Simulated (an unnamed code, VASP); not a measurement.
# B27P27H (start site: H_i (antibonding, by P)): VASP beside the unnamed code, part 2 of 2

Aim: how closely do two programs agree when they are given the same cell, functional and k mesh? Of the first pair: The structure shown is the start of the unnamed-code relaxation below; VASP solves that cell, so the two are compared at the walk's first step.

VASP 6.6.1 and the unnamed code.

So far. Step 3 (VASP: single point, r2SCAN, start cell, pair 1): The run ends at a pressure of -3.65 GPa, with forces up to 2.4 eV/Å.

## (4) Comparison

Known differences besides the potentials themselves: VASP keeps PBE cores, the unnamed code makes them for the functional; fixed occupations in the unnamed code, narrow Gaussian smearing in VASP; the cutoff is 500 eV in the unnamed code and 460 eV in VASP (PREC = Accurate, projectors in real space). Total energies have different zeros and are not compared.

Forces on 8 of the 55 atoms, those with the largest forces and the largest differences (eV/Å; atoms numbered as in POSCAR):

```
atom         unnamed x, y, z            VASP x, y, z
  B9    1.469, -0.244, 0.972    1.472, -0.245, 0.975
 B17   -1.265, -0.807, 0.877   -1.255, -0.800, 0.876
 B18     0.232, 1.260, 0.775     0.238, 1.266, 0.784
 P32    0.440, 0.483, -1.466    0.420, 0.455, -1.482
 P36    1.470, -0.648, 0.516    1.469, -0.647, 0.511
 P38   1.311, -0.438, -0.675   1.307, -0.433, -0.677
 P44  -0.634, -1.041, -1.317  -0.634, -1.041, -1.313
 H55  -1.490, -1.305, -1.281  -1.489, -1.302, -1.276
```

The forces differ by 4.5 meV/Å r.m.s., which is 0.7 % of the r.m.s. force of 0.683 eV/Å (both taken over all components). The cell carries a charge of -1 e against a uniform background, so its pressure also hangs on how the neutralising background is counted, and in a defect's cell a gap may be the spacing between its levels.

## (5) the unnamed code: relaxation, r2SCAN

This run makes the geometry at which the two programs are then compared.

The structure compared here is the end of the unnamed-code relaxation.

This is the run of step 2 again, met here at its other cell.

## (6) VASP: single point, r2SCAN, relaxed atoms in a fixed cell, pair 2

The same cell, functional and mesh now go to VASP, with its own data sets.

Contents of INCAR:

```
SYSTEM = B27P27H
PREC = Accurate
ENCUT = 460
EDIFF = 1E-06
NELM = 120
ISMEAR = 0
SIGMA = 0.01
LREAL = Auto
ALGO = Normal
METAGGA = R2SCAN
LASPH = .TRUE.
NELECT = 218
NBANDS = 152
LORBIT = 11
LWAVE = .FALSE.
LCHARG = .FALSE.
ISIF = 2
ISYM = 0
GGA_COMPAT = .FALSE.
EFERMI = MIDGAP
LMIXTAU = .TRUE.
KPAR = 4
```

Contents of POSCAR:

```
B27P27H
1.0
    0.0000000000      6.9066245700      6.9066245700
    6.9066245700      0.0000000000      6.9066245700
    6.9066245700      6.9066245700      0.0000000000
B P H
27 27 1
Direct
    0.0003636298      0.9998599044      0.0007652237
    0.0002000909      0.9993796056      0.3341437828
    0.0003585680      0.9998670830      0.6669211924
    0.0002059744      0.3332321829      0.0002939426
    0.0002586062      0.3332848147      0.3341957256
    0.9984160106      0.3314422192      0.6692329475
    0.0003570500      0.6660177456      0.0007794714
    0.9984090690      0.6683248414      0.3323540842
    0.9983830754      0.6681596384      0.6690858686
    0.3329482583      0.9998691478      0.0007809063
    0.3329885793      0.9998707730      0.3342843012
    0.3327951157      0.0017968182      0.6667350978
    0.3329915371      0.3333832585      0.0007794714
    0.3352986328      0.3314352774      0.3323540842
    0.3351334298      0.3314092838      0.6690858686
    0.3327940426      0.6658202512      0.0027225598
    0.3351425107      0.6681687192      0.3323272573
    0.3326932848      0.6657194934      0.6666251457
    0.6667593012      0.9997855098      0.0006878676
    0.6668303765      0.9998565850      0.3342877214
    0.6668418127      0.9998680212      0.6668784373
    0.6668336959      0.3333898382      0.0007652237
    0.6663533970      0.3332262994      0.3341437828
    0.6668408745      0.3333847766      0.6669211924
    0.6668429393      0.6659744668      0.0007809063
    0.6668445646      0.6660147878      0.3342843012
    0.6687706097      0.6658213242      0.6667350978
    0.2508004874      0.2494430893      0.2503526372
    0.2481792921      0.2555653651      0.5821093985
    0.2507960466      0.2493487533      0.9172396894
    0.2481686800      0.5811948885      0.2564985584
    0.2480857770      0.5811119855      0.5820123366
    0.2505750213      0.5836012299      0.9167761380
    0.2507958142      0.9163336501      0.2502532814
    0.2505807208      0.9158744892      0.5845082761
    0.2505823521      0.9158427856      0.9167511684
    0.5833391852      0.2494000957      0.2503039409
    0.5833077568      0.2493508912      0.5847352338
    0.5832730280      0.2501142986      0.9172043822
    0.5833074416      0.5838220227      0.2502532814
    0.5828482807      0.5836069293      0.5845082761
    0.5828165771      0.5836085606      0.9167511684
    0.5832720690      0.9162982775      0.2510227826
    0.5828214673      0.9158476758      0.5845160486
    0.5832547751      0.9162809837      0.9171869470
    0.9167211521      0.2497473606      0.2506528111
    0.9164163332      0.2494425417      0.5847425368
    0.9163730914      0.2493992999      0.9172739796
    0.9164168808      0.5838266960      0.2503526372
    0.9225391566      0.5812055007      0.5821093985
    0.9163225448      0.5838222551      0.9172396894
    0.9163738872      0.9163653938      0.2503039409
    0.9163246827      0.9163339652      0.5847352338
    0.9170880901      0.9162992366      0.9172043822
    0.1665214082      0.4995476167      0.5003477815
```

Contents of KPOINTS:

```
Points of the shifted mesh
8
Reciprocal
 0.2500000000  0.2500000000  0.2500000000 1
 0.2500000000  0.2500000000  0.7500000000 1
 0.2500000000  0.7500000000  0.2500000000 1
 0.2500000000  0.7500000000  0.7500000000 1
 0.7500000000  0.2500000000  0.2500000000 1
 0.7500000000  0.2500000000  0.7500000000 1
 0.7500000000  0.7500000000  0.2500000000 1
 0.7500000000  0.7500000000  0.7500000000 1
```

The projector-augmented-wave data sets are B, P and H (PBE family, release 64).

The run is started by

```sh
$ mpirun -np 8 vasp_std
```

Numbers of over 12 decimals in the logs are rounded to 6 here.

What it wrote:

```text
[banner, memory and clock lines left out]
running    8 mpi-ranks, on    1 nodes
[...]
[... a notice as in an earlier step ...]

 [... a notice as in an earlier step ...]

 LDA part: xc-table for (None), standard interpolation
 POSCAR, INCAR and KPOINTS ok, starting setup
[...]
entering main loop
       N       E                     dE             d eps       ncg     rms          rms(c)
DAV:   1     0.506130348860E+03    0.50613E+03   -0.91409E+04  2432   0.120E+03
DAV:   2    -0.447741403534E+03   -0.95387E+03   -0.90021E+03  2960   0.214E+02
DAV:   3    -0.508361452928E+03   -0.60620E+02   -0.59774E+02  2984   0.511E+01
DAV:   4    -0.509721802735E+03   -0.13603E+01   -0.13499E+01  3088   0.797E+00
DAV:   5    -0.509753633102E+03   -0.31830E-01   -0.31759E-01  3024   0.115E+00BRMIX: very serious problems
 the old and the new charge density differ
 old charge density:   217.00000 new  218.00000
BRMIX: very serious problems
 the old and the new charge density differ
 old charge density:   217.00000 new  218.00000
BRMIX: very serious problems
 the old and the new charge density differ
 old charge density:   217.00000 new  218.00000
BRMIX: very serious problems
 the old and the new charge density differ
 old charge density:   217.00000 new  218.00000
    0.390E+01
DAV:   6    -0.480820561914E+03    0.28933E+02   -0.24878E+01  2768   0.104E+01    0.238E+01
DAV:   7    -0.452872805321E+03    0.27948E+02   -0.59487E+00  3096   0.588E+00    0.505E+00
DAV:   8    -0.457217266541E+03   -0.43445E+01   -0.98289E+00  2600   0.744E+00    0.222E+00
DAV:   9    -0.459780656612E+03   -0.25634E+01   -0.13013E+00  2680   0.334E+00    0.145E+00
[...]
DAV:  19    -0.459827941881E+03   -0.13483E-05   -0.10464E-06  1728   0.265E-03    0.994E-03
DAV:  20    -0.459827939188E+03    0.26938E-05   -0.20586E-07  1584   0.140E-03    0.906E-03
DAV:  21    -0.459827938590E+03    0.59788E-06   -0.11592E-07  1544   0.911E-04
   1 F= -.45982794E+03 E0= -.45982794E+03  d E =0.000000E+00
```

Parts of OUTCAR (step 6):

```text
  Total      -17.9535290    -17.9523109    -17.9453085     -1.2068576     -1.2084866     -1.2122521
  in kB      -43.6548867    -43.6519249    -43.6348982     -2.9345334     -2.9384944     -2.9476506
  external PRESSURE =     -43.6472366 kB  Pullay stress =       0.0000000 kB

 POSITION                                       TOTAL-FORCE (eV/Angst)
 -----------------------------------------------------------------------------------
      6.91094      0.00780      6.90817         0.002564      0.001268      0.000916
      9.21015      2.30919      6.90372        -0.000221      0.001561      0.001385
     11.51188      4.60865      6.90818        -0.001866     -0.003152     -0.002259
      2.30354      0.00345      2.30293        -0.000123     -0.000146      0.001728
      4.61004      2.30995      2.30366        -0.002671     -0.001917     -0.002423
      6.91129     11.51783      9.18483         0.001182     -0.001313      0.009353
      4.60532      0.00785      4.60240        -0.002810     -0.003338     -0.004206
      6.91131      9.19108     11.51151         0.000655      0.007268      0.000035
      9.23585     11.51658     11.51018        -0.004865     -0.001994      0.001009
      6.91111      2.30494      9.20527         0.001792      0.001314      0.001823
      9.21451      4.60860      9.20556        -0.002545     -0.002808     -0.001719
      4.61730      6.90338      2.31090        -0.002311      0.002937     -0.000084
      2.30794      2.30523      4.60240        -0.004073     -0.002416     -0.004169
      4.58454      4.61123      4.60488         0.006813      0.000702      0.002057
[...]
-----------------------------------------------------------------------------------
    total drift:                                0.019829      0.008986     -0.001244

  FREE ENERGIE OF THE ION-ELECTRON SYSTEM (eV)
  ---------------------------------------------------
  free  energy   TOTEN  =      -459.8279385897 eV

  energy  without entropy=     -459.8279385897  energy(sigma->0) =     -459.82793859

[... 1 part as in an earlier step ...]

[... 1 further part left out ...]
```

The run ends at a pressure of -4.36 GPa, with forces up to 0.015 eV/Å.

## (7) Differences

Both answers:

| quantity | unnamed code | VASP | difference |
| --- | --- | --- | --- |
| gap on the k mesh (eV) | 1.329 | 1.338 | -0.009 |

The largest component of a force difference here is 12 meV/Å. A gap on the mesh is an upper bound, since the band edges may lie between its points. The cell carries a charge of -1 e against a uniform background, so its pressure also hangs on how the neutralising background is counted, and in a defect's cell a gap may be the spacing between its levels.

## (8) What came out

```json
{
 "r.m.s. force difference (single point, r2SCAN, start cell, pair 1)": "0.67 % of the r.m.s. force",
 "difference in gap on the k mesh (single point, r2SCAN, relaxed atoms in a fixed cell, pair 2)": "-0.0092 eV"
}
```

What this shows: The r.m.s. force difference is 0.67 % of the r.m.s. force (single point, r2SCAN, start cell, pair 1), within the 3 % picked in this series as the mark of a large difference. How closely two codes agree says nothing of how well the functional describes the real material.

[Lines on the potential files, build, host, timing and source positions are cut from VASP's logs without a mark.]

[Logs are printed without paths, hosts, clocks, repeated set-up lines and the standing remarks that a program may print on its own settings, such as how far it seeks lower states.]

[Hosts, paths, dates, database ids (printed as entryN), source tags and the programs' standing remarks are cut or masked in the printed files.]

[VASP runs that did not converge can be left out without a line of their own.]
